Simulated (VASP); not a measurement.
# KHgF3 (Cmmm) in VASP: further runs

Runs on KHgF3. Level: PBEsol. Tasks: relaxation of shape and atoms at fixed volume, single point.

All numbers are computed with VASP 6.6.1; they aren't measurements. Logs are shortened: lines on timing, memory, paths and dates and some standing lists are left out, and cuts for length are marked.

**1. The cell of the first run**

Symmetry: Cmmm, No. 65, orthorhombic system. The conventional cell has a = 6.110 Å, b = 6.129 Å, c = 4.327 Å, α = 90.00°, β = 90.00°, γ = 90.00°. Within 4.0 Å of K (site symmetry mmm) lie 12 F at 3.06 Å and 8 Hg at 3.74 to 3.75 Å. Hg (site symmetry mmm) has 6 F at 2.16 Å within 2.9 Å. F (site symmetry mmm) has 2 Hg at 2.16 Å within 2.9 Å. Within 2.9 Å of F (site symmetry 2/m) lie 2 Hg at 2.16 Å.

**2. Relaxation of shape and atoms at fixed volume, PBEsol (16.20 Å³/atom)**

File INCAR:

```
  PREC = Accurate
  ENCUT = 600
  EDIFF = 1E-6
  ISMEAR = 0
  SIGMA = 0.02
  LREAL = False
  LASPH = True
  NELM = 100
  ALGO = Normal
  ISIF = 4
  LWAVE = False
  LCHARG = False
  GGA = PS
  IBRION = 2
  NSW = 50
  EDIFFG = -0.01
```

File KPOINTS:

```
regular mesh
0
Gamma
  8 8 8
```

File POSCAR:

```
KHgF3
1.0
    3.0551533355     -3.0642618627      0.0000000000
    3.0551533355      3.0642618627      0.0000000000
    0.0000000000      0.0000000000      4.3267069544
K Hg F
1 1 3
Direct
    0.0000000000      0.0000000000      0.5000000000
    0.5000000000      0.5000000000      0.0000000000
    0.5000000000      0.5000000000      0.5000000000
    0.5000000000      0.0000000000      0.0000000000
    0.0000000000      0.5000000000      0.0000000000
```

Potentials or basis: VASP PAW PBE potentials, release 64 (K_sv, Hg, F).

The run is started by

```bash
$ cat potpaw_PBE.64/K_sv/POTCAR potpaw_PBE.64/Hg/POTCAR potpaw_PBE.64/F/POTCAR > POTCAR
$ mpirun -np 1 vasp_std > vasp.out
```

OUTCAR:

```text
PREC = Accurate
   ENCUT = 600
   EDIFF = 1E-6
   ISMEAR = 0
   LREAL = False
   LASPH = True
   NELM = 100
   ISIF = 4
   GGA = PS
   IBRION = 2
   NSW = 50
   EDIFFG = -0.01

 ion  position               nearest neighbor table
   1  0.000  0.000  0.500-   2 3.74   2 3.74   2 3.74   2 3.74   2 3.75   2 3.75   2 3.75   2 3.75

   2  0.500  0.500  0.000-   3 2.16   3 2.16   5 2.16   4 2.16   4 2.16   5 2.16   1 3.74   1 3.74
                             1 3.74   1 3.74   1 3.75   1 3.75   1 3.75   1 3.75
   3  0.500  0.500  0.500-   2 2.16   2 2.16
   4  0.500  0.000  0.000-   2 2.16   2 2.16
   5  0.000  0.500  0.000-   2 2.16   2 2.16

  LATTYP: Found a base centered orthorhombic cell.
 ALAT       =     6.1103066710
 B/A-ratio  =     1.0029813650
 C/A-ratio  =     0.7080998037

  Lattice vectors:

 A1 = (   3.0551533355,  -3.0642618627,   0.0000000000)
 A2 = (   3.0551533355,   3.0642618627,   0.0000000000)
 A3 = (   0.0000000000,   0.0000000000,   4.3267069544)

Analysis of symmetry for initial positions (statically):
=====================================================================
 Subroutine PRICEL returns:
 Original cell was already a primitive cell.

 Routine SETGRP: Setting up the symmetry group for a
 base centered orthorhombic supercell.

 Subroutine GETGRP returns: Found  8 space group operations
 (whereof  8 operations were pure point group operations)
 out of a pool of  8 trial point group operations.

The static configuration has the point symmetry D_2h.

Analysis of symmetry for dynamics (positions and initial velocities):
=====================================================================
 Subroutine PRICEL returns:
 Original cell was already a primitive cell.

 Routine SETGRP: Setting up the symmetry group for a
 base centered orthorhombic supercell.

 Subroutine GETGRP returns: Found  8 space group operations
 (whereof  8 operations were pure point group operations)
 out of a pool of  8 trial point group operations.

The dynamic configuration has the point symmetry D_2h.

 Subroutine INISYM returns: Found  8 space group operations
 (whereof  8 operations are pure point group operations),
 and found     1 'primitive' translations

----------------------------------------------------------------------------------------

                                     Primitive cell

  volume of cell :      81.0114

  direct lattice vectors                    reciprocal lattice vectors
     3.055153336 -3.064261863  0.000000000     0.163657907 -0.163171433  0.000000000
     3.055153336  3.064261863  0.000000000     0.163657907  0.163171433  0.000000000
     0.000000000  0.000000000  4.326706954     0.000000000  0.000000000  0.231122655

  length of vectors
     4.327084777  4.327084777  4.326706954     0.231103499  0.231103499  0.231122655

  position of ions in fractional coordinates (direct lattice)
     0.000000000  0.000000000  0.500000000
     0.500000000  0.500000000  0.000000000
     0.500000000  0.500000000  0.500000000
     0.500000000  0.000000000  0.000000000
     0.000000000  0.500000000  0.000000000

  ion indices of the primitive-cell ions
   primitive index   ion index
                 1           1
                 2           2
                 3           3
                 4           4
                 5           5

----------------------------------------------------------------------------------------

 KPOINTS: regular mesh

Automatic generation of k-mesh.
 Grid dimensions read from file:
 generate k-points for:    8    8    8

 Generating k-lattice:

  Cartesian coordinates                     Fractional coordinates (reciprocal lattice)
     0.020457238 -0.020396429  0.000000000     0.125000000  0.000000000  0.000000000
     0.020457238  0.020396429  0.000000000     0.000000000  0.125000000  0.000000000
     0.000000000  0.000000000  0.028890332     0.000000000  0.000000000  0.125000000

  Length of vectors
     0.028887937  0.028887937  0.028890332

  Shift w.r.t. Gamma in fractional coordinates (k-lattice)
     0.000000000  0.000000000  0.000000000

 Subroutine IBZKPT returns following result:
 ===========================================

 Found    105 irreducible k-points:

 Following reciprocal coordinates:
            Coordinates               Weight
  0.000000  0.000000  0.000000      1.000000
  0.125000  0.000000  0.000000      4.000000
  0.250000  0.000000  0.000000      4.000000
  0.375000 -0.000000  0.000000      4.000000
  0.500000  0.000000  0.000000      2.000000
  0.125000  0.125000  0.000000      2.000000
[... 16 lines left out ...]
  0.125000  0.000000  0.125000      8.000000
  0.250000  0.000000  0.125000      8.000000
 [... further k-points ...]
   k-points           NKPTS =    105   k-points in BZ     NKDIM =    105   number of bands    NBANDS=     25
   number of dos      NEDOS =    301   number of ions     NIONS =      5
   total plane-waves  NPLWV =  46656
   dimension x,y,z NGX =    36 NGY =   36 NGZ =   36
   dimension x,y,z NGXF=    72 NGYF=   72 NGZF=   72
   ions per type =               1   1   3
   NGX,Y,Z   is equivalent  to a cutoff of  13.83, 13.83, 13.83 a.u.
   NGXF,Y,Z  is equivalent  to a cutoff of  27.66, 27.66, 27.66 a.u.
 SYSTEM =  unknown system
   PREC   = accura    normal or accurate (medium, high low for compatibility)
   ISTART =      0    job   : 0-new  1-cont  2-samecut
   ICHARG =      2    charge: 1-file 2-atom 10-const
   ISPIN  =      1    spin polarized calculation?
   LNONCOLLINEAR =      F non collinear calculations
   LSORBIT =      F    spin-orbit coupling
   LASPH  =      T    aspherical Exc in radial PAW
   ENCUT  =  600.0 eV  44.10 Ry    6.64 a.u.   8.64  8.64  8.64*2*pi/ulx,y,z
   NELM   =    100;   NELMIN=  2; NELMDL= -5     # of ELM steps
   EDIFF  = 0.1E-05   stopping-criterion for ELM
   LREAL  =      F    real-space projection
   EDIFFG = -.1E-01   stopping-criterion for IOM
   NSW    =     50    number of steps for IOM
   IBRION =      2    ionic relax: 0-MD 1-quasi-New 2-CG
   NFREE  =      1    steps in history (QN), initial steepest desc. (CG)
   ISIF   =      4    stress and relaxation
   ISYM   =      2    0-nonsym 1-usesym 2-fastsym
   POTIM  = 0.5000    time-step for ionic-motion
   TEBEG  =    0.0;   TEEND  =   0.0 temperature during run
   PSTRESS=    0.0 pullay stress
   NELECT =      42.0000    total number of electrons
   NUPDOWN=      -1.0000    fix difference up-down
   EMIN   =  10.00;   EMAX   =-10.00  energy-range for DOS
   EFERMI =   0.00;   METHOD = LEGACY
   ISMEAR =     0;   SIGMA  =   0.02  broadening in eV -4-tet -1-fermi 0-gaus
   EFERMI_NEDOS =   21; number of points for ismear=-14 and -15
   IALGO  =     38    algorithm
   IMIX   =      4    mixing-type and parameters
     AMIX     =   0.40;   BMIX     =  1.00
     AMIX_MAG =   1.60;   BMIX_MAG =  1.00
  volume/ion in A,a.u.               =      16.20       109.34
  Fermi-wavevector in a.u.,A,eV,Ry     =   1.315152  2.485276 23.532958  1.729624
  Thomas-Fermi vector in A             =   2.445354
   LORBIT       =      0    0 simple, 1 ext, 2 COOP (PROOUT), +10 PAW based schemes
   GGA     = PS    functional components
   LHFCALC =     F    Hartree Fock is set to
   AEXX    =    0.0000 exact exchange contribution
   IVDW    =     0    specifies the selected vdW correction
   LEPSILON=     F    determine dielectric tensor
   LRPA    =     F    only Hartree local field effects (RPA)
 conjugate gradient relaxation of ions
 non-spin polarized calculation
 Gauss-broadening in eV      SIGMA  =   0.02
  energy-cutoff  :      600.00
  volume of cell :       81.01
 maximum number of plane-waves:      2730
   NGX = 17   NGY = 17   NGZ = 17

 number of electron      41.9999971 magnetization

 Free energy of the ion-electron system (eV)
  ---------------------------------------------------
  ext. energy  EPLUGINS =         0.00000000
  ---------------------------------------------------
  free energy    TOTEN  =       -16.76967838 eV

  energy without entropy =      -16.76967838  energy(sigma->0) =      -16.76967838

 E-fermi :   0.7255     XC(G=0):  -9.5308

 val. band max:        0.6090180015   @ k =   0.5000   0.5000   0.5000
 cond. band min:       0.8100798205   @ k =   0.0000   0.0000   0.0000
 fundamental gap:      0.2010618190
 Fermi energy:         0.7254518385

 k-point     1 :       0.0000    0.0000    0.0000
  band No.  band energies     occupation
      1     -28.5845      2.00000
      2     -22.3180      2.00000
      3     -21.9647      2.00000
      4     -21.9640      2.00000
      5     -12.1159      2.00000
      6     -12.1153      2.00000
[... 17 lines left out ...]
     24       7.0887      0.00000
     25       7.0890      0.00000

 k-point     2 :       0.1250    0.0000    0.0000
  band No.  band energies     occupation
      1     -28.5834      2.00000
      2     -22.3018      2.00000
      3     -21.9640      2.00000
      4     -21.9617      2.00000
      5     -12.1183      2.00000
      6     -12.1129      2.00000
[... 17 lines left out ...]
     24       7.1903      0.00000
     25       7.2452      0.00000

 k-point     3 :       0.2500    0.0000    0.0000
  band No.  band energies     occupation
      1     -28.5808      2.00000
      2     -22.2641      2.00000
      3     -21.9628      2.00000
      4     -21.9538      2.00000
      5     -12.1251      2.00000
      6     -12.1071      2.00000
[... 552 lines left out ...]
 k-point    23 :       0.1250    0.0000    0.1250
  band No.  band energies     occupation
      1     -28.5824      2.00000
      2     -22.2850      2.00000
      3     -21.9622      2.00000
      4     -21.9609      2.00000
      5     -12.1219      2.00000
      6     -12.1116      2.00000
[... 17 lines left out ...]
     24       7.2726      0.00000
     25       7.3376      0.00000

 k-point    24 :       0.2500    0.0000    0.1250
  band No.  band energies     occupation
      1     -28.5799      2.00000
      2     -22.2459      2.00000
      3     -21.9608      2.00000
      4     -21.9536      2.00000
      5     -12.1292      2.00000
      6     -12.1097      2.00000
[... 17 lines left out ...]
     24       7.5244      0.00000
     25       7.8606      0.00000

 [... further k-points ...]

------------------------ aborting loop because EDIFF is reached ----------------------------------------

  FORCE on cell =-STRESS in cart. coord.  units (eV):
  Direction    XX          YY          ZZ          XY          YZ          ZX
  --------------------------------------------------------------------------------------
  -------------------------------------------------------------------------------------
  Total        5.5378910      5.5395499      5.5443125      0.0000000      0.0000000      0.0000000
  in kB      109.5238302    109.5566383    109.6508294      0.0000000      0.0000000      0.0000000
  external PRESSURE =     109.5770993 kB  Pullay stress =       0.0000000 kB

 VOLUME and BASIS-vectors are now :
 -----------------------------------------------------------------------------
  energy-cutoff  :      600.00
  volume of cell :       81.01
      direct lattice vectors                 reciprocal lattice vectors
     3.055153336 -3.064261863  0.000000000     0.163657907 -0.163171433  0.000000000
     3.055153336  3.064261863  0.000000000     0.163657907  0.163171433  0.000000000
     0.000000000  0.000000000  4.326706954     0.000000000  0.000000000  0.231122655

 POSITION                                       TOTAL-FORCE (eV/Angst)
 -----------------------------------------------------------------------------------
      0.00000      0.00000      2.16335        -0.000000      0.000000      0.000000
      3.05515      0.00000      0.00000        -0.000000      0.000000      0.000000
      3.05515      0.00000      2.16335         0.000000      0.000000      0.000000
      1.52758     -1.53213      0.00000         0.000000     -0.000000      0.000000
      1.52758      1.53213      0.00000        -0.000000      0.000000      0.000000
 -----------------------------------------------------------------------------------
    total drift:                                0.000000      0.000000     -0.000000

  FREE ENERGIE OF THE ION-ELECTRON SYSTEM (eV)
  ---------------------------------------------------
  free  energy   TOTEN  =       -16.7696783761 eV

  energy  without entropy=      -16.7696783761  energy(sigma->0) =      -16.76967838

 reached required accuracy - stopping structural energy minimisation
```

It took 3 min on 1 thread of Intel Xeon 8259CL, shared host; peak memory 0.39 GiB.

What came out:

```
Free energy             : -16.7697 eV
Pressure after relaxing : 11.0 GPa
Band gap on the k mesh  : 0.20 eV (least direct gap 3.79 eV)
```

Final structure:
```cif
data_structure
_symmetry_space_group_name_H-M 'P 1'
_symmetry_Int_Tables_number 1
_cell_length_a 4.3271
_cell_length_b 4.3271
_cell_length_c 4.3267
_cell_angle_alpha 90.000
_cell_angle_beta 90.000
_cell_angle_gamma 90.171
_cell_volume 81.01
loop_
_atom_site_label
_atom_site_type_symbol
_atom_site_fract_x
_atom_site_fract_y
_atom_site_fract_z
_atom_site_occupancy
K1 K 0.00000 0.00000 0.50000 1
Hg1 Hg 0.50000 0.50000 0.00000 1
F1 F 0.50000 0.50000 0.50000 1
F2 F 0.50000 0.00000 0.00000 1
F3 F 0.00000 0.50000 0.00000 1
```

Caveat: the PAW data sets were made with another functional, which shifts forces and pressure a little; spin-orbit coupling is left out, which moves the levels of the heavy elements.

[end of part 1 of 3]
